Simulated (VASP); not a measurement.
# LaIr2 (Fd-3m) in VASP: further runs

LaIr2 is run at these levels: r2SCAN; tasks: single point.

Program: VASP 6.6.1. These are calculated values, not measurements. Logs are shortened: lines on timing, memory, paths and dates and some standing lists are left out, and cuts for length are marked.

### 1 The cell of the first run

Symmetry: Fd-3m, No. 227, cubic system. The conventional cell has a = 7.650 Å, b = 7.650 Å, c = 7.650 Å, α = 90.00°, β = 90.00°, γ = 90.00°. Within 4.2 Å of La (site symmetry -43m) lie 12 Ir at 3.17 Å and 4 La at 3.31 Å. Ir (site symmetry -3m) has 6 Ir at 2.70 Å and 6 La at 3.17 Å within 3.6 Å.

### 2 Single point, r2SCAN

Contents of POSCAR:

```
LaIr2
1.0
    0.0000000000      3.8252366681      3.8252366681
    3.8252366681      0.0000000000      3.8252366681
    3.8252366681      3.8252366681      0.0000000000
La Ir
2 4
Direct
    0.0000000000      0.0000000000      0.0000000000
    0.2500000000      0.2500000000      0.2500000000
    0.6250000000      0.6250000000      0.6250000000
    0.1250000000      0.6250000000      0.6250000000
    0.6250000000      0.6250000000      0.1250000000
    0.6250000000      0.1250000000      0.6250000000
```

Contents of INCAR.step1:

```
SYSTEM = LaIr2
PREC = Accurate
ENCUT = 520
ISMEAR = -1
SIGMA = 0.1
LREAL = .False.
LASPH = .True.
NELM = 100
NBANDS = 38
GGA = PE
ALGO = Normal
EDIFF = 1E-4
LWAVE = .True.
LCHARG = .False.
```

Contents of INCAR.step2:

```
SYSTEM = LaIr2
PREC = Accurate
ENCUT = 520
EDIFF = 1E-6
ISMEAR = -1
SIGMA = 0.1
LREAL = .False.
LASPH = .True.
NELM = 100
ALGO = Normal
ISIF = 2
LWAVE = .False.
LCHARG = .False.
METAGGA = R2SCAN
LMIXTAU = .True.
NBANDS = 38
ISTART = 1
```

Contents of KPOINTS:

```
Automatic mesh
0
Gamma
  7 7 7
  0 0 0
```

Potentials or basis: VASP PAW PBE potentials, release 64 (La, Ir).

On the command line:

```
$ cat potpaw_PBE.64/La/POTCAR potpaw_PBE.64/Ir/POTCAR > POTCAR
$ cp INCAR.step1 INCAR
$ mpirun -np 1 vasp_std > vasp.out
$ cp INCAR.step2 INCAR
$ mpirun -np 1 vasp_std > vasp.out
```

OUTCAR:

```text
SYSTEM = LaIr2
   PREC = Accurate
   ENCUT = 520
   EDIFF = 1E-6
   ISMEAR = -1
   LREAL = .False.
   LASPH = .True.
   NELM = 100
   ISIF = 2
   METAGGA = R2SCAN
   ISTART = 1

 ion  position               nearest neighbor table
   1  0.000  0.000  0.000-   3 3.17   5 3.17   6 3.17   3 3.17   4 3.17   5 3.17   3 3.17   4 3.17
                             6 3.17   4 3.17   5 3.17   6 3.17   2 3.31   2 3.31   2 3.31   2 3.31
   2  0.250  0.250  0.250-   4 3.17   5 3.17   6 3.17   3 3.17   4 3.17   6 3.17   3 3.17   4 3.17
                             5 3.17   3 3.17   5 3.17   6 3.17   1 3.31   1 3.31   1 3.31   1 3.31
   3  0.625  0.625  0.625-   4 2.70   5 2.70   6 2.70   5 2.70   6 2.70   4 2.70   1 3.17   2 3.17
                             1 3.17   2 3.17   1 3.17   2 3.17
   4  0.125  0.625  0.625-   3 2.70   5 2.70   6 2.70   3 2.70   5 2.70   6 2.70   2 3.17   1 3.17
                             1 3.17   2 3.17   2 3.17   1 3.17
   5  0.625  0.625  0.125-   3 2.70   3 2.70   4 2.70   6 2.70   6 2.70   4 2.70   1 3.17   2 3.17
                             1 3.17   2 3.17   1 3.17   2 3.17
   6  0.625  0.125  0.625-   3 2.70   5 2.70   3 2.70   4 2.70   5 2.70   4 2.70   2 3.17   1 3.17
                             2 3.17   2 3.17   1 3.17   1 3.17

  LATTYP: Found a face centered cubic cell.
 ALAT       =     7.6504733362

  Lattice vectors:

 A1 = (   0.0000000000,   3.8252366681,   3.8252366681)
 A2 = (   3.8252366681,   0.0000000000,   3.8252366681)
 A3 = (   3.8252366681,   3.8252366681,   0.0000000000)

Analysis of symmetry for initial positions (statically):
=====================================================================
 Subroutine PRICEL returns:
 Original cell was already a primitive cell.

 Routine SETGRP: Setting up the symmetry group for a
 face centered cubic supercell.

 Subroutine GETGRP returns: Found 48 space group operations
 (whereof 24 operations were pure point group operations)
 out of a pool of 48 trial point group operations.

The static configuration has the point symmetry T_d .
 The point group associated with its full space group is O_h .

Analysis of symmetry for dynamics (positions and initial velocities):
=====================================================================
 Subroutine PRICEL returns:
 Original cell was already a primitive cell.

 Routine SETGRP: Setting up the symmetry group for a
 face centered cubic supercell.

 Subroutine GETGRP returns: Found 48 space group operations
 (whereof 24 operations were pure point group operations)
 out of a pool of 48 trial point group operations.

The dynamic configuration has the point symmetry T_d .
 The point group associated with its full space group is O_h .

 Subroutine INISYM returns: Found 48 space group operations
 (whereof 24 operations are pure point group operations),
 and found     1 'primitive' translations

----------------------------------------------------------------------------------------

                                     Primitive cell

  volume of cell :     111.9451

  direct lattice vectors                    reciprocal lattice vectors
     0.000000000  3.825236668  3.825236668    -0.130710867  0.130710867  0.130710867
     3.825236668  0.000000000  3.825236668     0.130710867 -0.130710867  0.130710867
     3.825236668  3.825236668  0.000000000     0.130710867  0.130710867 -0.130710867

  length of vectors
     5.409701575  5.409701575  5.409701575     0.226397862  0.226397862  0.226397862

  position of ions in fractional coordinates (direct lattice)
     0.000000000  0.000000000  0.000000000
     0.250000000  0.250000000  0.250000000
     0.625000000  0.625000000  0.625000000
     0.125000000  0.625000000  0.625000000
     0.625000000  0.625000000  0.125000000
     0.625000000  0.125000000  0.625000000

  ion indices of the primitive-cell ions
   primitive index   ion index
                 1           1
                 2           2
                 3           3
                 4           4
                 5           5
                 6           6

----------------------------------------------------------------------------------------

 KPOINTS: Automatic mesh

Automatic generation of k-mesh.
 Grid dimensions read from file:
 generate k-points for:    7    7    7

 Generating k-lattice:

  Cartesian coordinates                     Fractional coordinates (reciprocal lattice)
    -0.018672981  0.018672981  0.018672981     0.142857143  0.000000000  0.000000000
     0.018672981 -0.018672981  0.018672981     0.000000000  0.142857143  0.000000000
     0.018672981  0.018672981 -0.018672981     0.000000000  0.000000000  0.142857143

  Length of vectors
     0.032342552  0.032342552  0.032342552

  Shift w.r.t. Gamma in fractional coordinates (k-lattice)
     0.000000000  0.000000000  0.000000000

 Subroutine IBZKPT returns following result:
 ===========================================

 Found     20 irreducible k-points:

 Following reciprocal coordinates:
            Coordinates               Weight
  0.000000  0.000000  0.000000      1.000000
  0.142857  0.000000  0.000000      8.000000
  0.285714  0.000000  0.000000      8.000000
  0.428571  0.000000  0.000000      8.000000
  0.142857  0.142857  0.000000      6.000000
  0.285714  0.142857  0.000000     24.000000
[... 12 lines left out ...]
 -0.428571  0.428571  0.142857     24.000000
 -0.285714  0.428571  0.142857     24.000000
   k-points           NKPTS =     20   k-points in BZ     NKDIM =     20   number of bands    NBANDS=     38
   number of dos      NEDOS =    301   number of ions     NIONS =      6
   total plane-waves  NPLWV =  64000
   dimension x,y,z NGX =    40 NGY =   40 NGZ =   40
   dimension x,y,z NGXF=    80 NGYF=   80 NGZF=   80
   ions per type =               2   4
   NGX,Y,Z   is equivalent  to a cutoff of  12.29, 12.29, 12.29 a.u.
   NGXF,Y,Z  is equivalent  to a cutoff of  24.58, 24.58, 24.58 a.u.
 SYSTEM =  LaIr2
   PREC   = accura    normal or accurate (medium, high low for compatibility)
   ISTART =      1    job   : 0-new  1-cont  2-samecut
   ICHARG =      0    charge: 1-file 2-atom 10-const
   ISPIN  =      1    spin polarized calculation?
   LNONCOLLINEAR =      F non collinear calculations
   LSORBIT =      F    spin-orbit coupling
   LASPH  =      T    aspherical Exc in radial PAW
   ENCUT  =  520.0 eV  38.22 Ry    6.18 a.u.  10.06 10.06 10.06*2*pi/ulx,y,z
   NELM   =    100;   NELMIN=  2; NELMDL=  0     # of ELM steps
   EDIFF  = 0.1E-05   stopping-criterion for ELM
   LREAL  =      F    real-space projection
   EDIFFG = 0.1E-04   stopping-criterion for IOM
   NSW    =      0    number of steps for IOM
   IBRION =     -1    ionic relax: 0-MD 1-quasi-New 2-CG
   NFREE  =      0    steps in history (QN), initial steepest desc. (CG)
   ISIF   =      2    stress and relaxation
   ISYM   =      2    0-nonsym 1-usesym 2-fastsym
   POTIM  = 0.5000    time-step for ionic-motion
   TEBEG  =    0.0;   TEEND  =   0.0 temperature during run
   PSTRESS=    0.0 pullay stress
   NELECT =      58.0000    total number of electrons
   NUPDOWN=      -1.0000    fix difference up-down
   EMIN   =  10.00;   EMAX   =-10.00  energy-range for DOS
   EFERMI =   0.00;   METHOD = LEGACY
   ISMEAR =    -1;   SIGMA  =   0.10  broadening in eV -4-tet -1-fermi 0-gaus
   EFERMI_NEDOS =   21; number of points for ismear=-14 and -15
   IALGO  =     38    algorithm
   IMIX   =      4    mixing-type and parameters
     AMIX     =   0.40;   BMIX     =  1.00
     AMIX_MAG =   1.60;   BMIX_MAG =  1.00
  volume/ion in A,a.u.               =      18.66       125.91
  Fermi-wavevector in a.u.,A,eV,Ry     =   1.314869  2.484742 23.522851  1.728881
  Thomas-Fermi vector in A             =   2.445092
   LORBIT       =      0    0 simple, 1 ext, 2 COOP (PROOUT), +10 PAW based schemes
   METAGGA = R2SCAN    functional components
   LHFCALC =     F    Hartree Fock is set to
   AEXX    =    0.0000 exact exchange contribution
   IVDW    =     0    specifies the selected vdW correction
   LEPSILON=     F    determine dielectric tensor
   LRPA    =     F    only Hartree local field effects (RPA)
 non-spin polarized calculation
  energy-cutoff  :      520.00
  volume of cell :      111.95
 maximum number of plane-waves:      3027
   NGX = 21   NGY = 21   NGZ = 21

 number of electron      58.0000006 magnetization

 Free energy of the ion-electron system (eV)
  ---------------------------------------------------
  ext. energy  EPLUGINS =         0.00000000
  ---------------------------------------------------
  free energy    TOTEN  =      -273.82554793 eV

  energy without entropy =     -273.71545533  energy(sigma->0) =     -273.77050163

 E-fermi :  10.1298     XC(G=0): -13.4305

 val. band max:       10.1023488121   @ k =   0.2857   0.1429   0.0000
 cond. band min:      10.1320147587   @ k =   0.1429   0.0000   0.0000
 fundamental gap:      0.0296659466
 Fermi energy:        10.1298475290

 k-point     1 :       0.0000    0.0000    0.0000
  band No.  band energies     occupation
      1     -23.3143      2.00000
      2     -22.7828      2.00000
      3      -7.1387      2.00000
      4      -7.1387      2.00000
      5      -7.1386      2.00000
      6      -6.1058      2.00000
[... 30 lines left out ...]
     37      12.9206      0.00000
     38      12.9774      0.00000

 k-point     2 :       0.1429    0.0000    0.0000
  band No.  band energies     occupation
      1     -23.2942      2.00000
      2     -22.8035      2.00000
      3      -7.1522      2.00000
      4      -7.1522      2.00000
      5      -7.1246      2.00000
      6      -6.1444      2.00000
[... 30 lines left out ...]
     37      12.8008      0.00000
     38      12.9668      0.00000
[... 695 lines left out ...]
     37      12.9848      0.00000
     38      13.0907      0.00000

 k-point    20 :      -0.2857    0.4286    0.1429
  band No.  band energies     occupation
      1     -23.0857      2.00000
      2     -23.0147      2.00000
      3      -7.4353      2.00000
      4      -7.3379      2.00000
      5      -6.7294      2.00000
      6      -6.5012      2.00000
[... 30 lines left out ...]
     37      13.0616      0.00000
     38      13.1677      0.00000

------------------------ aborting loop because EDIFF is reached ----------------------------------------

  FORCE on cell =-STRESS in cart. coord.  units (eV):
  Direction    XX          YY          ZZ          XY          YZ          ZX
  --------------------------------------------------------------------------------------
  -------------------------------------------------------------------------------------
  Total        3.1669469      3.1669469      3.1669469      0.0000000      0.0000000      0.0000000
  in kB       45.3259007     45.3259007     45.3259007      0.0000000      0.0000000      0.0000000
  external PRESSURE =      45.3259007 kB  Pullay stress =       0.0000000 kB

 VOLUME and BASIS-vectors are now :
 -----------------------------------------------------------------------------
  energy-cutoff  :      520.00
  volume of cell :      111.95
      direct lattice vectors                 reciprocal lattice vectors
     0.000000000  3.825236668  3.825236668    -0.130710867  0.130710867  0.130710867
     3.825236668  0.000000000  3.825236668     0.130710867 -0.130710867  0.130710867
     3.825236668  3.825236668  0.000000000     0.130710867  0.130710867 -0.130710867

 POSITION                                       TOTAL-FORCE (eV/Angst)
 -----------------------------------------------------------------------------------
      0.00000      0.00000      0.00000         0.000000     -0.000000     -0.000000
      1.91262      1.91262      1.91262         0.000000      0.000000      0.000000
      4.78155      4.78155      4.78155        -0.000000      0.000000     -0.000000
      4.78155      2.86893      2.86893        -0.000000      0.000000     -0.000000
      2.86893      2.86893      4.78155        -0.000000      0.000000     -0.000000
      2.86893      4.78155      2.86893        -0.000000      0.000000     -0.000000
 -----------------------------------------------------------------------------------
    total drift:                                0.000000      0.000000      0.000000

  FREE ENERGIE OF THE ION-ELECTRON SYSTEM (eV)
  ---------------------------------------------------
  free  energy   TOTEN  =      -273.8255479340 eV

  energy  without entropy=     -273.7154553280  energy(sigma->0) =     -273.77050163
```

Run time: 11 min. Hardware: 1 thread of Oxide Virtual Turin-like, shared host; peak memory 0.28 GiB.

What came out:

- Free energy: -273.8255 eV
- Pressure: 4.5 GPa
- Band gap on the k mesh: zero (band 29 reaches 10.87 eV, above the bottom of band 30 at 9.77 eV)

Caveat: the PAW data sets were made with another functional, which shifts forces and pressure a little; spin-orbit coupling is left out, which moves the levels of the heavy elements.

### 3 Single point, r2SCAN

This run uses another cell than the first one, of 18.85 Å³/atom, 1.010 times its volume.

Edit POSCAR of step 2 so:

```diff
@@ -2,5 +2,5 @@
 1.0
-    0.0000000000      3.8252366681      3.8252366681
-    3.8252366681      0.0000000000      3.8252366681
-    3.8252366681      3.8252366681      0.0000000000
+    0.0000000000      3.8381233352      3.8381233352
+    3.8381233352      0.0000000000      3.8381233352
+    3.8381233352      3.8381233352      0.0000000000
 La Ir
```

Contents of INCAR.step1:

```
PREC = Accurate
ENCUT = 520
ISMEAR = -1
SIGMA = 0.1
LREAL = F
LASPH = T
NELM = 100
NBANDS = 38
GGA = PE
ALGO = Normal
EDIFF = 1E-4
LWAVE = T
LCHARG = F
```

Contents of INCAR.step2:

```
PREC = Accurate
ENCUT = 520
EDIFF = 1E-6
ISMEAR = -1
SIGMA = 0.1
LREAL = F
LASPH = T
NELM = 100
ALGO = Normal
ISIF = 2
LWAVE = F
LCHARG = F
METAGGA = R2SCAN
LMIXTAU = T
NBANDS = 38
ISTART = 1
```

Contents of KPOINTS:

```
regular mesh
0
Gamma
  7 7 7
```

Potentials or basis: VASP PAW PBE potentials, release 64 (La, Ir).

On the command line:

```
$ cat potpaw_PBE.64/La/POTCAR potpaw_PBE.64/Ir/POTCAR > POTCAR
$ cp INCAR.step1 INCAR
$ mpirun -np 1 vasp_std > vasp.out
$ cp INCAR.step2 INCAR
$ mpirun -np 1 vasp_std > vasp.out
```

Run time: 9.2 min. Hardware: 1 thread of Oxide Virtual Turin-like, shared host; peak memory 0.28 GiB.

Results (log left out):

| Property | Result |
| --- | --- |
| Free energy | -273.8506 eV |
| Pressure | 2.5 GPa |
| Band gap on the k mesh | zero (band 29 reaches 10.71 eV, above the bottom of band 30 at 9.64 eV) |

Levels at points of the mesh, in eV from the Fermi level:
| k point | band 25 | band 26 | band 27 | band 28 | band 29 | band 30 | band 31 | band 32 | band 33 | band 34 |
| --- | --- | --- | --- | --- | --- | --- | --- | --- | --- | --- |
| (0.00, 0.00, 0.00) | -0.79 | -0.79 | -0.69 | -0.69 | 0.72 | 0.72 | 0.72 | 0.90 | 2.23 | 2.23 |

Caveat: the PAW data sets were made with another functional, which shifts forces and pressure a little; spin-orbit coupling is left out, which moves the levels of the heavy elements.

### 4 Single point, r2SCAN

This run uses another cell than the first one, of 19.05 Å³/atom, 1.021 times its volume.

Edit POSCAR of step 3 so:

```diff
@@ -2,5 +2,5 @@
 1.0
-    0.0000000000      3.8381233352      3.8381233352
-    3.8381233352      0.0000000000      3.8381233352
-    3.8381233352      3.8381233352      0.0000000000
+    0.0000000000      3.8517408841      3.8517408841
+    3.8517408841      0.0000000000      3.8517408841
+    3.8517408841      3.8517408841      0.0000000000
 La Ir
```

Contents of INCAR.step1:

```
SYSTEM = LaIr2
  PREC = Accurate
  ENCUT = 520
  ISMEAR = -1
  SIGMA = 0.1
  LREAL = .FALSE.
  LASPH = .TRUE.
  NELM = 60
  NBANDS = 38
  GGA = PE
  ALGO = Normal
  EDIFF = 1E-4
  LWAVE = .TRUE.
  LCHARG = .FALSE.
```

Contents of INCAR.step2:

```
SYSTEM = LaIr2
  PREC = Accurate
  ENCUT = 520
  EDIFF = 1E-6
  ISMEAR = -1
  SIGMA = 0.1
  LREAL = .FALSE.
  LASPH = .TRUE.
  NELM = 60
  ALGO = Normal
  ISIF = 2
  LWAVE = .FALSE.
  LCHARG = .FALSE.
  METAGGA = R2SCAN
  LMIXTAU = .TRUE.
  NBANDS = 38
  ISTART = 1
```

Contents of KPOINTS:

```
regular mesh
0
G
  7 7 7
  0 0 0
```

On the command line:

```
$ cat potpaw_PBE.64/La/POTCAR potpaw_PBE.64/Ir/POTCAR > POTCAR
$ cp INCAR.step1 INCAR
$ mpirun -np 1 vasp_std > vasp.out
$ cp INCAR.step2 INCAR
$ mpirun -np 1 vasp_std > vasp.out
```

Wall time 12 min (1 thread of Oxide Virtual Turin-like, shared host); peak memory 0.3 GiB.

Results (log left out):

* Free energy: -273.8619 eV
* Pressure: 0.4 GPa
* Band gap on the k mesh: zero (band 29 reaches 10.55 eV, above the bottom of band 30 at 9.50 eV)

Levels at points of the mesh, in eV from the Fermi level:
```tsv
k point	band 26	band 27	band 28	band 29	band 30	band 31	band 32	band 33
(0.00, 0.00, 0.00)	-0.78	-0.68	-0.68	0.70	0.70	0.70	0.89	2.19
```

Caveat: the PAW data sets were made with another functional, which shifts forces and pressure a little; spin-orbit coupling is left out, which moves the levels of the heavy elements.

### 5 Overview

```tsv
cell	gap on the mesh (eV)	pressure (GPa)
a = 5.410 Å, angles 60.0°, 6 atoms	none	4.5
a = 5.428 Å, angles 60.0°, 6 atoms	none	2.5
a = 5.447 Å, angles 60.0°, 6 atoms	none	0.4
```

Alike in all rows: task single point; level r2SCAN; potentials or basis VASP PAW PBE potentials, release 64 (La, Ir); no spin polarisation; k mesh 7 × 7 × 7; cutoff (eV) 520; smearing fermi-dirac 0.1 eV.

Caveats: the PAW data sets were made with another functional, which shifts forces and pressure a little; spin-orbit coupling is left out, which moves the levels of the heavy elements.

Absolute energies hang on the potentials; compare differences alone.
